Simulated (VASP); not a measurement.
# TbTl (Pm-3m) in VASP: further runs, part 7 of 7

VASP 6.6.1. The steps go on from the part before.

**94. Equation of state, PBE, collinear spin, ferromagnetic start, 25.78 Å³/atom**

The input, INCAR:

```
ADDGRID = F
ALGO = Normal
EDIFF = 1E-6
ENCUT = 460
GGA = PE
ISIF = 2
ISMEAR = 0
ISPIN = 2
LASPH = T
LCHARG = F
LMAXMIX = 6
LORBIT = 11
LREAL = F
LWAVE = F
MAGMOM = 0 6
NELM = 100
PREC = Accurate
SIGMA = 0.02
```

The input, KPOINTS:

```
k-points
0
Gamma
  10 10 10
```

The input, POSCAR:

```
TbTl
1.0
    3.7220176052      0.0000000000      0.0000000000
    0.0000000000      3.7220176052      0.0000000000
    0.0000000000      0.0000000000      3.7220176052
Tl Tb
1 1
Direct
    0.5000000000      0.5000000000      0.5000000000
    0.0000000000      0.0000000000      0.0000000000
```

Started as:

```bash
cat potpaw_PBE.64/Tl_d/POTCAR potpaw_PBE.64/Tb/POTCAR > POTCAR
mpirun -np 1 vasp_std > vasp.out
```

Wall time 2.4 min (1 thread of Intel Xeon 6975P-C (Granite Rapids), shared host); peak memory 0.26 GiB.

These settings aren't checked as converged: the numbers below hold their error.

What came out:

```
Free energy                                           : -12.3412 eV
Pressure                                              : 5.9 GPa
Band gap on the k mesh                                : none (metal or under the smearing width)
Net moment                                            : 6.12 μB per cell
Site moments                                          : Tl -0.01; Tb +5.74 μB
Valence electrons inside the program's atomic spheres : Tl 11.40; Tb 16.34
```

Caveat: the magnetic or orbital state may not be the lowest; without U or exact exchange the f levels are misplaced, which can shift volumes.

**95. Equation of state, PBE, collinear spin, ferromagnetic start, 27.38 Å³/atom**

INCAR is that of step 94.

KPOINTS is that of step 94.

The input, POSCAR:

```
TbTl
1.0
    3.7972301440      0.0000000000      0.0000000000
    0.0000000000      3.7972301440      0.0000000000
    0.0000000000      0.0000000000      3.7972301440
Tl Tb
1 1
Direct
    0.5000000000      0.5000000000      0.5000000000
    0.0000000000      0.0000000000      0.0000000000
```

Started as:

```bash
cat potpaw_PBE.64/Tl_d/POTCAR potpaw_PBE.64/Tb/POTCAR > POTCAR
mpirun -np 1 vasp_std > vasp.out
```

Run time: 2.2 min. Hardware: 1 thread of Intel Xeon 6975P-C (Granite Rapids), shared host; peak memory 0.26 GiB.

The run converged, but some of its settings lie outside the range that counts as converged, so its numbers aren't taken as properties of the crystal.

Results:

```
Free energy                                           : -12.4218 eV
Pressure                                              : 2.2 GPa
Band gap on the k mesh                                : none (metal or under the smearing width)
Net moment                                            : 6.12 μB per cell
Site moments                                          : Tl +0.00; Tb +5.72 μB
Valence electrons inside the program's atomic spheres : Tl 11.36; Tb 16.32
```

Caveat: the magnetic or orbital state may not be the lowest; without U or exact exchange the f levels are misplaced, which can shift volumes.

**96. Equation of state, PBE, collinear spin, ferromagnetic start, 25.78 Å³/atom**

INCAR, as its differences from that of step 95:

```diff
@@ -6,3 +6,3 @@
 ISIF = 2
-ISMEAR = 0
+ISMEAR = -5
 ISPIN = 2
@@ -17,2 +17,2 @@
 PREC = Accurate
-SIGMA = 0.02
+SIGMA = 0.2
```

KPOINTS is that of step 95.

The input, POSCAR:

```
TbTl
1.0
    3.7220176052      0.0000000000      0.0000000000
    0.0000000000      3.7220176052      0.0000000000
    0.0000000000      0.0000000000      3.7220176052
Tl Tb
1 1
Direct
    0.5000000000      0.5000000000      0.5000000000
    0.0000000000      0.0000000000      0.0000000000
```

Potentials or basis: VASP PAW PBE potentials, release 64 (Tl_d, Tb).

Started as:

```bash
cat potpaw_PBE.64/Tl_d/POTCAR potpaw_PBE.64/Tb/POTCAR > POTCAR
mpirun -np 1 vasp_std > vasp.out
```

Run time: 2.2 min. Hardware: 1 thread of Intel Xeon 6975P-C (Granite Rapids), shared host; peak memory 0.26 GiB.

The run converged, but some of its settings lie outside the range that counts as converged, so its numbers aren't taken as properties of the crystal.

What came out:

* Free energy: -12.3417 eV
* Pressure: 5.8 GPa
* Band gap on the k mesh: none (metal or under the smearing width)
* Net moment: 6.11 μB per cell
* Site moments: Tl -0.01; Tb +5.75 μB
* Valence electrons inside the program's atomic spheres: Tl 11.40; Tb 16.34

Caveat: the magnetic or orbital state may not be the lowest; without U or exact exchange the f levels are misplaced, which can shift volumes; tetrahedron occupations give inexact forces and stress in metals.

**97. Equation of state, PBE, collinear spin, ferromagnetic start, 27.38 Å³/atom**

INCAR is that of step 96.

KPOINTS is that of step 96.

The input, POSCAR:

```
TbTl
1.0
    3.7972301440      0.0000000000      0.0000000000
    0.0000000000      3.7972301440      0.0000000000
    0.0000000000      0.0000000000      3.7972301440
Tl Tb
1 1
Direct
    0.5000000000      0.5000000000      0.5000000000
    0.0000000000      0.0000000000      0.0000000000
```

Started as:

```bash
cat potpaw_PBE.64/Tl_d/POTCAR potpaw_PBE.64/Tb/POTCAR > POTCAR
mpirun -np 1 vasp_std > vasp.out
```

Run time: 2.7 min. Hardware: 1 thread of Intel Xeon 6975P-C (Granite Rapids), shared host; peak memory 0.25 GiB.

These settings aren't checked as converged: the numbers below hold their error.

What came out:

```yaml
Free_energy: -12.5276 eV
Pressure: 1.4 GPa
Band_gap_on_the_k_mesh: none (metal or under the smearing width)
Net_moment: 6.07 μB per cell
Site_moments: Tl -0.02; Tb +5.75 μB
Valence_electrons_inside_the_program's_atomic_spheres: Tl 11.36; Tb 16.30
```

Caveat: the magnetic or orbital state may not be the lowest; without U or exact exchange the f levels are misplaced, which can shift volumes; tetrahedron occupations give inexact forces and stress in metals.

**98. Equation of state, PBE, collinear spin, ferromagnetic start, 25.78 Å³/atom**

INCAR, as its differences from that of step 97:

```diff
@@ -6,3 +6,3 @@
 ISIF = 2
-ISMEAR = -5
+ISMEAR = 1
 ISPIN = 2
```

KPOINTS is that of step 97.

The input, POSCAR:

```
TbTl
1.0
    3.7220176052      0.0000000000      0.0000000000
    0.0000000000      3.7220176052      0.0000000000
    0.0000000000      0.0000000000      3.7220176052
Tl Tb
1 1
Direct
    0.5000000000      0.5000000000      0.5000000000
    0.0000000000      0.0000000000      0.0000000000
```

Started as:

```bash
cat potpaw_PBE.64/Tl_d/POTCAR potpaw_PBE.64/Tb/POTCAR > POTCAR
mpirun -np 1 vasp_std > vasp.out
```

Run time: 2 min. Hardware: 1 thread of Intel Xeon 6975P-C (Granite Rapids), shared host; peak memory 0.25 GiB.

These settings aren't checked as converged: the numbers below hold their error.

Results:

```
Free energy                                           : -12.4570 eV
Pressure                                              : 5.6 GPa
Band gap on the k mesh                                : none (metal or under the smearing width)
Net moment                                            : 6.07 μB per cell
Site moments                                          : Tl -0.03; Tb +5.75 μB
Valence electrons inside the program's atomic spheres : Tl 11.40; Tb 16.33
```

Caveat: the magnetic or orbital state may not be the lowest; without U or exact exchange the f levels are misplaced, which can shift volumes.

**99. Equation of state, PBE, collinear spin, ferromagnetic start, 27.38 Å³/atom**

INCAR is that of step 98.

KPOINTS is that of step 98.

The input, POSCAR:

```
TbTl
1.0
    3.7972301440      0.0000000000      0.0000000000
    0.0000000000      3.7972301440      0.0000000000
    0.0000000000      0.0000000000      3.7972301440
Tl Tb
1 1
Direct
    0.5000000000      0.5000000000      0.5000000000
    0.0000000000      0.0000000000      0.0000000000
```

Potentials or basis: VASP PAW PBE potentials, release 64 (Tl_d, Tb).

Started as:

```bash
cat potpaw_PBE.64/Tl_d/POTCAR potpaw_PBE.64/Tb/POTCAR > POTCAR
mpirun -np 1 vasp_std > vasp.out
```

Wall time 3.5 min (1 thread of Intel Xeon 6975P-C (Granite Rapids), shared host); peak memory 0.26 GiB.

The run converged, but some of its settings lie outside the range that counts as converged, so its numbers aren't taken as properties of the crystal.

What came out:

```yaml
Free_energy: -12.5307 eV
Pressure: 1.7 GPa
Band_gap_on_the_k_mesh: none (metal or under the smearing width)
Net_moment: 6.03 μB per cell
Site_moments: Tl -0.02; Tb +5.72 μB
Valence_electrons_inside_the_program's_atomic_spheres: Tl 11.36; Tb 16.31
```

Caveat: the magnetic or orbital state may not be the lowest; without U or exact exchange the f levels are misplaced, which can shift volumes.

**100. Equation of state, PBE, collinear spin, ferromagnetic start, 25.78 Å³/atom**

INCAR, as its differences from that of step 99:

```diff
@@ -6,3 +6,3 @@
 ISIF = 2
-ISMEAR = 1
+ISMEAR = -1
 ISPIN = 2
```

KPOINTS is that of step 99.

The input, POSCAR:

```
TbTl
1.0
    3.7220176052      0.0000000000      0.0000000000
    0.0000000000      3.7220176052      0.0000000000
    0.0000000000      0.0000000000      3.7220176052
Tl Tb
1 1
Direct
    0.5000000000      0.5000000000      0.5000000000
    0.0000000000      0.0000000000      0.0000000000
```

Started as:

```bash
cat potpaw_PBE.64/Tl_d/POTCAR potpaw_PBE.64/Tb/POTCAR > POTCAR
mpirun -np 1 vasp_std > vasp.out
```

It took 93 s on 1 thread of Intel Xeon 6975P-C (Granite Rapids), shared host; peak memory 0.25 GiB.

The run converged, but some of its settings lie outside the range that counts as converged, so its numbers aren't taken as properties of the crystal.

Results:

```yaml
Free_energy: -12.8393 eV
Pressure: 6.1 GPa
Band_gap_on_the_k_mesh: none (metal or under the smearing width)
Net_moment: 5.95 μB per cell
Site_moments: Tl -0.02; Tb +5.68 μB
Valence_electrons_inside_the_program's_atomic_spheres: Tl 11.40; Tb 16.34
```

Caveat: the magnetic or orbital state may not be the lowest; without U or exact exchange the f levels are misplaced, which can shift volumes.

**101. Equation of state, PBE, collinear spin, ferromagnetic start, 27.38 Å³/atom**

INCAR is that of step 100.

KPOINTS is that of step 100.

The input, POSCAR:

```
TbTl
1.0
    3.7972301440      0.0000000000      0.0000000000
    0.0000000000      3.7972301440      0.0000000000
    0.0000000000      0.0000000000      3.7972301440
Tl Tb
1 1
Direct
    0.5000000000      0.5000000000      0.5000000000
    0.0000000000      0.0000000000      0.0000000000
```

Started as:

```bash
cat potpaw_PBE.64/Tl_d/POTCAR potpaw_PBE.64/Tb/POTCAR > POTCAR
mpirun -np 1 vasp_std > vasp.out
```

Wall time 93 s (1 thread of Intel Xeon 6975P-C (Granite Rapids), shared host); peak memory 0.25 GiB.

The run converged, but some of its settings lie outside the range that counts as converged, so its numbers aren't taken as properties of the crystal.

What came out:

| Item | Value |
| --- | --- |
| Free energy | -12.9270 eV |
| Pressure | 2.4 GPa |
| Band gap on the k mesh | none (metal or under the smearing width) |
| Net moment | 5.91 μB per cell |
| Site moments | Tl -0.02; Tb +5.66 μB |
| Valence electrons inside the program's atomic spheres | Tl 11.36; Tb 16.32 |

Caveat: the magnetic or orbital state may not be the lowest; without U or exact exchange the f levels are misplaced, which can shift volumes.

**102. Equation of state, PBE, collinear spin, ferromagnetic start, 25.78 Å³/atom**

INCAR, as its differences from that of step 101:

```diff
@@ -3,6 +3,6 @@
 EDIFF = 1E-6
-ENCUT = 460
+ENCUT = 520
 GGA = PE
 ISIF = 2
-ISMEAR = -1
+ISMEAR = 0
 ISPIN = 2
```

KPOINTS is that of step 101.

The input, POSCAR:

```
TbTl
1.0
    3.7220176052      0.0000000000      0.0000000000
    0.0000000000      3.7220176052      0.0000000000
    0.0000000000      0.0000000000      3.7220176052
Tl Tb
1 1
Direct
    0.5000000000      0.5000000000      0.5000000000
    0.0000000000      0.0000000000      0.0000000000
```

Potentials or basis: VASP PAW PBE potentials, release 64 (Tl_d, Tb).

Started as:

```bash
cat potpaw_PBE.64/Tl_d/POTCAR potpaw_PBE.64/Tb/POTCAR > POTCAR
mpirun -np 1 vasp_std > vasp.out
```

It took 2.1 min on 1 thread of Intel Xeon 6975P-C (Granite Rapids), shared host; peak memory 0.27 GiB.

These settings aren't checked as converged: the numbers below hold their error.

What came out:

| Quantity | Value |
| --- | --- |
| Free energy | -12.5220 eV |
| Pressure | 5.8 GPa |
| Band gap on the k mesh | none (metal or under the smearing width) |
| Net moment | 6.02 μB per cell |
| Site moments | Tl -0.03; Tb +5.73 μB |
| Valence electrons inside the program's atomic spheres | Tl 11.40; Tb 16.34 |

Caveat: the magnetic or orbital state may not be the lowest; without U or exact exchange the f levels are misplaced, which can shift volumes.

**103. Equation of state, PBE, collinear spin, ferromagnetic start, 27.38 Å³/atom**

INCAR is that of step 102.

KPOINTS is that of step 102.

The input, POSCAR:

```
TbTl
1.0
    3.7972301440      0.0000000000      0.0000000000
    0.0000000000      3.7972301440      0.0000000000
    0.0000000000      0.0000000000      3.7972301440
Tl Tb
1 1
Direct
    0.5000000000      0.5000000000      0.5000000000
    0.0000000000      0.0000000000      0.0000000000
```

Started as:

```bash
cat potpaw_PBE.64/Tl_d/POTCAR potpaw_PBE.64/Tb/POTCAR > POTCAR
mpirun -np 1 vasp_std > vasp.out
```

Run time: 2.4 min. Hardware: 1 thread of Intel Xeon 6975P-C (Granite Rapids), shared host; peak memory 0.27 GiB.

These settings aren't checked as converged: the numbers below hold their error.

What came out:

```yaml
Free_energy: -12.6002 eV
Pressure: 2.0 GPa
Band_gap_on_the_k_mesh: none (metal or under the smearing width)
Net_moment: 5.98 μB per cell
Site_moments: Tl -0.02; Tb +5.69 μB
Valence_electrons_inside_the_program's_atomic_spheres: Tl 11.36; Tb 16.32
```

Caveat: the magnetic or orbital state may not be the lowest; without U or exact exchange the f levels are misplaced, which can shift volumes.

**104. Equation of state, PBE, collinear spin, ferromagnetic start, 25.78 Å³/atom**

INCAR, as its differences from that of step 103:

```diff
@@ -16,3 +16,3 @@
 NELM = 100
-PREC = Accurate
+PREC = Low
 SIGMA = 0.2
```

KPOINTS is that of step 103.

The input, POSCAR:

```
TbTl
1.0
    3.7220176052      0.0000000000      0.0000000000
    0.0000000000      3.7220176052      0.0000000000
    0.0000000000      0.0000000000      3.7220176052
Tl Tb
1 1
Direct
    0.5000000000      0.5000000000      0.5000000000
    0.0000000000      0.0000000000      0.0000000000
```

Started as:

```bash
cat potpaw_PBE.64/Tl_d/POTCAR potpaw_PBE.64/Tb/POTCAR > POTCAR
mpirun -np 1 vasp_std > vasp.out
```

Run time: 71 s. Hardware: 1 thread of Intel Xeon 6975P-C (Granite Rapids), shared host; peak memory 0.22 GiB.

The run converged, but some of its settings lie outside the range that counts as converged, so its numbers aren't taken as properties of the crystal.

What came out:

- Free energy: -12.5227 eV
- Pressure: 5.8 GPa
- Band gap on the k mesh: none (metal or under the smearing width)
- Net moment: 6.02 μB per cell
- Site moments: Tl -0.03; Tb +5.73 μB
- Valence electrons inside the program's atomic spheres: Tl 11.40; Tb 16.34

Caveat: the magnetic or orbital state may not be the lowest; without U or exact exchange the f levels are misplaced, which can shift volumes.

**105. Equation of state, PBE, collinear spin, ferromagnetic start, 27.38 Å³/atom**

INCAR is that of step 104.

KPOINTS is that of step 104.

The input, POSCAR:

```
TbTl
1.0
    3.7972301440      0.0000000000      0.0000000000
    0.0000000000      3.7972301440      0.0000000000
    0.0000000000      0.0000000000      3.7972301440
Tl Tb
1 1
Direct
    0.5000000000      0.5000000000      0.5000000000
    0.0000000000      0.0000000000      0.0000000000
```

Potentials or basis: VASP PAW PBE potentials, release 64 (Tl_d, Tb).

Started as:

```bash
cat potpaw_PBE.64/Tl_d/POTCAR potpaw_PBE.64/Tb/POTCAR > POTCAR
mpirun -np 1 vasp_std > vasp.out
```

Run time: 83 s. Hardware: 1 thread of Intel Xeon 6975P-C (Granite Rapids), shared host; peak memory 0.23 GiB.

These settings aren't checked as converged: the numbers below hold their error.

Results:

| Item | Value |
| --- | --- |
| Free energy | -12.6023 eV |
| Pressure | 2.0 GPa |
| Band gap on the k mesh | none (metal or under the smearing width) |
| Net moment | 5.98 μB per cell |
| Site moments | Tl -0.02; Tb +5.69 μB |
| Valence electrons inside the program's atomic spheres | Tl 11.36; Tb 16.31 |

Caveat: the magnetic or orbital state may not be the lowest; without U or exact exchange the f levels are misplaced, which can shift volumes.

**106. Equation of state, PBE, collinear spin, ferromagnetic start, 25.78 Å³/atom**

INCAR, as its differences from that of step 105:

```diff
@@ -16,3 +16,3 @@
 NELM = 100
-PREC = Low
+PREC = Normal
 SIGMA = 0.2
```

KPOINTS is that of step 105.

The input, POSCAR:

```
TbTl
1.0
    3.7220176052      0.0000000000      0.0000000000
    0.0000000000      3.7220176052      0.0000000000
    0.0000000000      0.0000000000      3.7220176052
Tl Tb
1 1
Direct
    0.5000000000      0.5000000000      0.5000000000
    0.0000000000      0.0000000000      0.0000000000
```

Started as:

```bash
cat potpaw_PBE.64/Tl_d/POTCAR potpaw_PBE.64/Tb/POTCAR > POTCAR
mpirun -np 1 vasp_std > vasp.out
```

It took 77 s on 1 thread of Intel Xeon 6975P-C (Granite Rapids), shared host; peak memory 0.24 GiB.

The run converged, but some of its settings lie outside the range that counts as converged, so its numbers aren't taken as properties of the crystal.

What came out:

| Item | Value |
| --- | --- |
| Free energy | -12.5220 eV |
| Pressure | 5.7 GPa |
| Band gap on the k mesh | none (metal or under the smearing width) |
| Net moment | 6.02 μB per cell |
| Site moments | Tl -0.03; Tb +5.73 μB |
| Valence electrons inside the program's atomic spheres | Tl 11.40; Tb 16.34 |

Caveat: the magnetic or orbital state may not be the lowest; without U or exact exchange the f levels are misplaced, which can shift volumes.

**107. For comparison**

An earlier run on the cell as given: functional PBE; potentials or basis VASP PAW PBE potentials, release 64 (Tl_d, Tb); cutoff 520 eV; k mesh 7 × 7 × 7; occupations fermi-dirac, width 0.05 eV; collinear spin, ferromagnetic start; starting moments [0.0, 6.0] μB.

- Pressure: 4.0 GPa
- Band gap on the k mesh: none (metal or under the smearing width)
- Net moment: 6.08 μB per cell
- Site moments: Tl -0.01; Tb +5.72 μB
- Valence electrons inside the program's atomic spheres: Tl 11.38; Tb 16.33
